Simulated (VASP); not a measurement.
# Mg2TeS (P1) in VASP: further runs, part 2 of 2

VASP 6.6.1. The steps go on from the part before.

### 3 Single point, PBEsol

This run uses another cell than the first one, of 28.61 Å³/atom.

INCAR reads:

```
PREC     = Accurate       # precision mode
ENCUT    = 520            # plane-wave cutoff, eV
EDIFF    = 1E-6           # SCF threshold, eV
ISMEAR   = -1             # smearing method
SIGMA    = 0.01           # smearing width, eV
LREAL    = False          # projectors in reciprocal space
LASPH    = True           # aspherical terms in the spheres
NELM     = 120            # most SCF steps
ALGO     = Normal         # electronic algorithm
ISIF     = 2              # what is computed and relaxed
LWAVE    = False          # write WAVECAR
LCHARG   = False          # write CHGCAR
GGA      = PS             # functional
NBANDS   = 26             # bands
GGA_COMPAT= False
```

KPOINTS reads:

```
regular mesh
0
Gamma
  2 2 1
```

POSCAR reads:

```
Mg2TeS
1.0
    7.5178820000      0.0000000000      0.0000000000
    6.2787380000      4.1347320000      0.0000000000
   12.5574750000      3.7633710000      7.3634960000
Mg Te S
4 2 2
Direct
    0.9958585669      0.9814955609      0.4984121673
    0.5178785418      0.4938082426      0.2582820715
    0.9877031587      0.9714625287      1.0087450309
    0.5000729625      0.5269685811      0.7530677005
    0.1204127182      0.1289313051      0.0589552843
    0.1240876355      0.1272615498      0.5610134099
    0.6384373181      0.6246463363      0.3048075262
    0.6233335976      0.6299010532      0.8142859044
```

Potentials or basis: VASP PAW PBE potentials, release 64 (Mg, Te, S).

Launch:

```sh
$ cat potpaw_PBE.64/Mg/POTCAR potpaw_PBE.64/Te/POTCAR potpaw_PBE.64/S/POTCAR > POTCAR
$ mpirun -np 1 vasp_std > vasp.out
```

OUTCAR:

```text
PREC = Accurate
   ENCUT = 520
   EDIFF = 1E-6
   ISMEAR = -1
   LREAL = False
   LASPH = True
   NELM = 120
   ISIF = 2
   GGA = PS

 ion  position               nearest neighbor table
   1  0.996  0.981  0.498-   8 2.56   7 2.63   7 2.63   6 2.83
   2  0.518  0.494  0.258-   7 2.44   6 2.69   5 2.71   5 2.82
   3  0.988  0.971  0.009-   7 2.46   8 2.59   8 2.67   5 2.77
   4  0.500  0.527  0.753-   8 2.47   6 2.69   5 2.76   6 2.77
   5  0.120  0.129  0.059-   2 2.71   4 2.76   3 2.77   2 2.82
   6  0.124  0.127  0.561-   2 2.69   4 2.69   4 2.77   1 2.83
   7  0.638  0.625  0.305-   2 2.44   3 2.46   1 2.63   1 2.63
   8  0.623  0.630  0.814-   4 2.47   1 2.56   3 2.59   3 2.67

  LATTYP: Found a base centered monoclinic cell.
 ALAT       =    14.4028723571
 B/A-ratio  =     0.2996916494
 C/A-ratio  =     0.5190811772
 COS(beta)  =    -0.1730270901

  Lattice vectors:

 A1 = (   7.5178820000,   0.0000000000,   0.0000000000)
 A2 = (   6.2787380000,   4.1347320000,   0.0000000000)
 A3 = (  -1.2391450000,  -0.3713610000,   7.3634960000)

Analysis of symmetry for initial positions (statically):
=====================================================================
 Subroutine PRICEL returns:
 Original cell was already a primitive cell.

 Routine SETGRP: Setting up the symmetry group for a
 base centered monoclinic supercell.

 Subroutine GETGRP returns: Found  1 space group operations
 (whereof  1 operations were pure point group operations)
 out of a pool of  4 trial point group operations.

The static configuration has the point symmetry C_1 .

Analysis of symmetry for dynamics (positions and initial velocities):
=====================================================================
 Subroutine PRICEL returns:
 Original cell was already a primitive cell.

 Routine SETGRP: Setting up the symmetry group for a
 base centered monoclinic supercell.

 Subroutine GETGRP returns: Found  1 space group operations
 (whereof  1 operations were pure point group operations)
 out of a pool of  4 trial point group operations.

The dynamic configuration has the point symmetry C_1 .

 Subroutine INISYM returns: Found  1 space group operations
 (whereof  1 operations are pure point group operations),
 and found     1 'primitive' translations

----------------------------------------------------------------------------------------

                                     Primitive cell

  volume of cell :     228.8901

  direct lattice vectors                    reciprocal lattice vectors
     7.517882000  0.000000000  0.000000000     0.133016187 -0.201989824 -0.123607699
     6.278738000  4.134732000  0.000000000     0.000000000  0.241853644 -0.123607725
    12.557475000  3.763371000  7.363496000     0.000000000  0.000000000  0.135805058

  length of vectors
     7.517882000  7.517882653 15.035764463     0.271610122  0.271610115  0.135805058

  position of ions in fractional coordinates (direct lattice)
     0.995858567  0.981495561  0.498412167
     0.517878542  0.493808243  0.258282071
     0.987703159  0.971462529  0.008745031
     0.500072962  0.526968581  0.753067700
     0.120412718  0.128931305  0.058955284
     0.124087635  0.127261550  0.561013410
     0.638437318  0.624646336  0.304807526
[... 58 lines left out ...]
 Following reciprocal coordinates:
            Coordinates               Weight
  0.000000  0.000000  0.000000      1.000000
  0.500000 -0.000000  0.000000      1.000000
  0.000000  0.500000  0.000000      1.000000
  0.500000  0.500000  0.000000      1.000000
   k-points           NKPTS =      4   k-points in BZ     NKDIM =      4   number of bands    NBANDS=     26
   number of dos      NEDOS =    301   number of ions     NIONS =      8
   total plane-waves  NPLWV = 351232
   dimension x,y,z NGX =    56 NGY =   56 NGZ =  112
   dimension x,y,z NGXF=   112 NGYF=  112 NGZF=  224
   ions per type =               4   2   2
   NGX,Y,Z   is equivalent  to a cutoff of  12.38, 12.38, 12.38 a.u.
   NGXF,Y,Z  is equivalent  to a cutoff of  24.77, 24.77, 24.77 a.u.
 SYSTEM =  unknown system
   PREC   = accura    normal or accurate (medium, high low for compatibility)
   ISTART =      0    job   : 0-new  1-cont  2-samecut
   ICHARG =      2    charge: 1-file 2-atom 10-const
   ISPIN  =      1    spin polarized calculation?
   LNONCOLLINEAR =      F non collinear calculations
   LSORBIT =      F    spin-orbit coupling
   LASPH  =      T    aspherical Exc in radial PAW
   ENCUT  =  520.0 eV  38.22 Ry    6.18 a.u.  13.98 13.98 27.96*2*pi/ulx,y,z
   NELM   =    120;   NELMIN=  2; NELMDL= -5     # of ELM steps
   EDIFF  = 0.1E-05   stopping-criterion for ELM
   LREAL  =      F    real-space projection
   EDIFFG = 0.1E-04   stopping-criterion for IOM
   NSW    =      0    number of steps for IOM
   IBRION =     -1    ionic relax: 0-MD 1-quasi-New 2-CG
   NFREE  =      0    steps in history (QN), initial steepest desc. (CG)
   ISIF   =      2    stress and relaxation
   ISYM   =      2    0-nonsym 1-usesym 2-fastsym
   POTIM  = 0.5000    time-step for ionic-motion
   TEBEG  =    0.0;   TEEND  =   0.0 temperature during run
   PSTRESS=    0.0 pullay stress
   NELECT =      32.0000    total number of electrons
   NUPDOWN=      -1.0000    fix difference up-down
   EMIN   =  10.00;   EMAX   =-10.00  energy-range for DOS
   EFERMI =   0.00;   METHOD = LEGACY
   ISMEAR =    -1;   SIGMA  =   0.01  broadening in eV -4-tet -1-fermi 0-gaus
   EFERMI_NEDOS =   21; number of points for ismear=-14 and -15
   IALGO  =     38    algorithm
   IMIX   =      4    mixing-type and parameters
     AMIX     =   0.40;   BMIX     =  1.00
     AMIX_MAG =   1.60;   BMIX_MAG =  1.00
  volume/ion in A,a.u.               =      28.61       193.08
  Fermi-wavevector in a.u.,A,eV,Ry     =   0.849668  1.605639  9.822528  0.721935
  Thomas-Fermi vector in A             =   1.965525
   LORBIT       =      0    0 simple, 1 ext, 2 COOP (PROOUT), +10 PAW based schemes
   GGA     = PS    functional components
   LHFCALC =     F    Hartree Fock is set to
   AEXX    =    0.0000 exact exchange contribution
   IVDW    =     0    specifies the selected vdW correction
   LEPSILON=     F    determine dielectric tensor
   LRPA    =     F    only Hartree local field effects (RPA)
 non-spin polarized calculation
  energy-cutoff  :      520.00
  volume of cell :      228.89
 maximum number of plane-waves:      6168
 NGX is ok and might be reduce to    56
   NGX = 27   NGY = 27   NGZ = 55

 number of electron      32.0000000 magnetization

 Free energy of the ion-electron system (eV)
  ---------------------------------------------------
  ext. energy  EPLUGINS =         0.00000000
  ---------------------------------------------------
  free energy    TOTEN  =       -29.17518511 eV

  energy without entropy =      -29.17518511  energy(sigma->0) =      -29.17518511

 E-fermi :   2.5809     XC(G=0):  -8.1302

 val. band max:        2.3178051904   @ k =   0.0000   0.0000   0.0000
 cond. band min:       3.6098734083   @ k =   0.0000   0.0000   0.0000
 fundamental gap:      1.2920682179
 Fermi energy:         2.5809210397

 k-point     1 :       0.0000    0.0000    0.0000
  band No.  band energies     occupation
      1      -9.8165      2.00000
      2      -9.4253      2.00000
      3      -7.9693      2.00000
      4      -7.4087      2.00000
      5      -1.7716      2.00000
      6      -1.5848      2.00000
[... 105 lines left out ...]
     25       7.9876      0.00000
     26       8.1305      0.00000

------------------------ aborting loop because EDIFF is reached ----------------------------------------

  FORCE on cell =-STRESS in cart. coord.  units (eV):
  Direction    XX          YY          ZZ          XY          YZ          ZX
  --------------------------------------------------------------------------------------
  -------------------------------------------------------------------------------------
  Total       -2.6024695      1.5921432      2.5274670     -1.3084327     -0.2849603     -1.3658285
  in kB      -18.2166830     11.1446331     17.6916829     -9.1587258     -1.9946558     -9.5604828
  external PRESSURE =       3.5398777 kB  Pullay stress =       0.0000000 kB

 VOLUME and BASIS-vectors are now :
 -----------------------------------------------------------------------------
  energy-cutoff  :      520.00
  volume of cell :      228.89
      direct lattice vectors                 reciprocal lattice vectors
     7.517882000  0.000000000  0.000000000     0.133016187 -0.201989824 -0.123607699
     6.278738000  4.134732000  0.000000000     0.000000000  0.241853644 -0.123607725
    12.557475000  3.763371000  7.363496000     0.000000000  0.000000000  0.135805058

 POSITION                                       TOTAL-FORCE (eV/Angst)
 -----------------------------------------------------------------------------------
     19.90810      5.93393      3.67006         0.002376      0.032410     -0.051386
     10.23721      3.01378      1.90186        -0.110187      0.256212     -0.317550
     13.63481      4.04965      0.06439         0.011236      0.097351     -0.518467
     16.52482      5.01295      5.54521         0.129429     -0.214873      0.164851
      2.45510      0.75497      0.43412         0.170179     -0.218154      0.060341
      8.77683      2.63749      4.13102        -0.240397      0.135944      0.081173
     12.54930      3.72985      2.24445         0.050884      0.004969      0.560399
     18.86651      5.66893      5.99599        -0.013518     -0.093859      0.020638
 -----------------------------------------------------------------------------------
    total drift:                                0.000394      0.000020      0.000147

  FREE ENERGIE OF THE ION-ELECTRON SYSTEM (eV)
  ---------------------------------------------------
  free  energy   TOTEN  =       -29.1751851056 eV

  energy  without entropy=      -29.1751851056  energy(sigma->0) =      -29.17518511
```

Run time: 66 s. Hardware: 1 thread of Intel Xeon Platinum 8375C at 2.90GHz (Ice Lake), shared host; peak memory 0.64 GiB.

Results:

```yaml
Free_energy: -29.1752 eV
Pressure: 0.4 GPa
Largest_force: 0.563 eV/Å
Band_gap_on_the_k_mesh: 1.29 eV
```

Forces on the atoms (eV/Å):
```
Mg   0.002  0.032 -0.051
Mg  -0.110  0.256 -0.318
Mg   0.011  0.097 -0.518
Mg   0.129 -0.215  0.165
Te   0.170 -0.218  0.060
Te  -0.240  0.136  0.081
S    0.051  0.005  0.560
S   -0.014 -0.094  0.021
```

Levels at points of the mesh, in eV from the valence-band top:
```csv
k point,band 12,band 13,band 14,band 15,band 16,band 17,band 18,band 19,band 20,band 21
"(0.00, 0.00, 0.00)",-1.74,-0.94,-0.87,-0.05,0.00,1.29,3.11,3.52,3.61,4.47
"(0.50, 0.00, 0.00)",-2.05,-1.96,-1.13,-0.88,-0.75,2.12,2.97,3.05,3.48,3.60
"(0.00, 0.50, 0.00)",-2.06,-1.96,-1.14,-0.89,-0.73,2.13,2.96,3.04,3.48,3.58
"(0.50, 0.50, 0.00)",-1.73,-1.13,-0.74,-0.09,-0.04,2.15,2.52,2.99,3.48,3.78
```

Caveat: the k points lie up to 0.85 Å⁻¹ apart, too coarse for converged energies, forces and pressures; the PAW data sets were made with another functional, which shifts forces and pressure a little; spin-orbit coupling is left out, which moves the levels of the heavy elements.

### 4 Single point, PBEsol

This run uses another cell than the first one, of 28.85 Å³/atom.

INCAR reads:

```
SYSTEM = Mg2TeS
PREC     = Accurate       ! precision mode
ENCUT    = 520            ! plane-wave cutoff, eV
EDIFF    = 1E-6           ! SCF threshold, eV
ISMEAR   = -1             ! smearing method
SIGMA    = 0.01           ! smearing width, eV
LREAL    = .FALSE.        ! projectors in reciprocal space
LASPH    = .TRUE.         ! aspherical terms in the spheres
NELM     = 120            ! most SCF steps
ALGO     = Normal         ! electronic algorithm
ISIF     = 2              ! what is computed and relaxed
LWAVE    = .FALSE.        ! write WAVECAR
LCHARG   = .FALSE.        ! write CHGCAR
GGA      = PS             ! functional
NBANDS   = 26             ! bands
GGA_COMPAT= .FALSE.
```

KPOINTS reads:

```
Automatic mesh
0
G
  2 2 1
  0 0 0
```

POSCAR reads:

```
Mg2TeS
1.0
    7.5391080000      0.0000000000      0.0000000000
    6.2964650000      4.1464060000      0.0000000000
   12.5929300000      3.7739960000      7.3842860000
Mg Te S
4 2 2
Direct
    0.9890173732      0.9875918245      0.4979455021
    0.5136504677      0.4974664040      0.2594995643
    0.9935291454      0.9623067335      1.0097746756
    0.4980628580      0.5278541403      0.7538077480
    0.1213548683      0.1282972769      0.0586832634
    0.1275415439      0.1259172543      0.5602475310
    0.6370024668      0.6308043838      0.3056261635
    0.6247338259      0.6284601835      0.8133596126
```

Launch:

```sh
$ cat potpaw_PBE.64/Mg/POTCAR potpaw_PBE.64/Te/POTCAR potpaw_PBE.64/S/POTCAR > POTCAR
$ mpirun -np 1 vasp_std > vasp.out
```

Wall time 62 s (1 thread of Intel Xeon Platinum 8375C at 2.90GHz (Ice Lake), shared host); peak memory 0.67 GiB.

The run converged. Its results:

```
Free energy            : -29.1645 eV
Pressure               : 0.0 GPa
Largest force          : 0.627 eV/Å
Band gap on the k mesh : 1.22 eV
```

Forces on the atoms (eV/Å):
```
Mg   0.116  0.032 -0.010
Mg  -0.026  0.183 -0.379
Mg   0.093  0.166 -0.598
Mg   0.088 -0.298  0.119
Te   0.174 -0.120  0.120
Te  -0.275  0.198  0.121
S   -0.197 -0.076  0.583
S    0.025 -0.086  0.043
```

Stress tensor (GPa, compression positive):
```
-2.26 -1.00 -1.01
-1.00  0.66 -0.35
-1.01 -0.35  1.52
```

Levels at points of the mesh, in eV from the valence-band top:
| k point | band 13 | band 14 | band 15 | band 16 | band 17 | band 18 | band 19 | band 20 |
| --- | --- | --- | --- | --- | --- | --- | --- | --- |
| (0.00, 0.00, 0.00) | -0.96 | -0.86 | -0.06 | 0.00 | 1.22 | 3.05 | 3.48 | 3.60 |
| (0.50, 0.00, 0.00) | -1.95 | -1.14 | -0.89 | -0.74 | 2.08 | 2.92 | 2.99 | 3.45 |
| (0.00, 0.50, 0.00) | -1.95 | -1.15 | -0.88 | -0.74 | 2.10 | 2.91 | 2.98 | 3.45 |
| (0.50, 0.50, 0.00) | -1.14 | -0.73 | -0.10 | -0.04 | 2.11 | 2.45 | 2.95 | 3.46 |

Caveat: the k points lie up to 0.85 Å⁻¹ apart, too coarse for converged energies, forces and pressures; the PAW data sets were made with another functional, which shifts forces and pressure a little; spin-orbit coupling is left out, which moves the levels of the heavy elements.

### 5 Summary

```tsv
cell	gap on the mesh (eV)	pressure (GPa)	largest force (eV/Å)
a = 7.508, b = 7.508, c = 15.016 Å, angles 33.4°, 8 atoms, atomic positions A	1.30	0.5	0.35
a = 7.518, b = 7.518, c = 15.036 Å, angles 33.4°, 8 atoms, atomic positions B	1.29	0.4	0.56
a = 7.539, b = 7.539, c = 15.078 Å, angles 33.4°, 8 atoms, atomic positions C	1.22	0.0	0.63
```

Alike in all rows: task single point; level PBEsol; potentials or basis VASP PAW PBE potentials, release 64 (Mg, Te, S); no spin polarisation; k mesh 2 × 2 × 1; cutoff (eV) 520; smearing fermi-dirac 0.01 eV.

Caveats: all runs use coarse meshes; the PAW data sets were made with another functional, which shifts forces and pressure a little; spin-orbit coupling is left out, which moves the levels of the heavy elements.

Absolute energies hang on the potentials; compare differences alone.
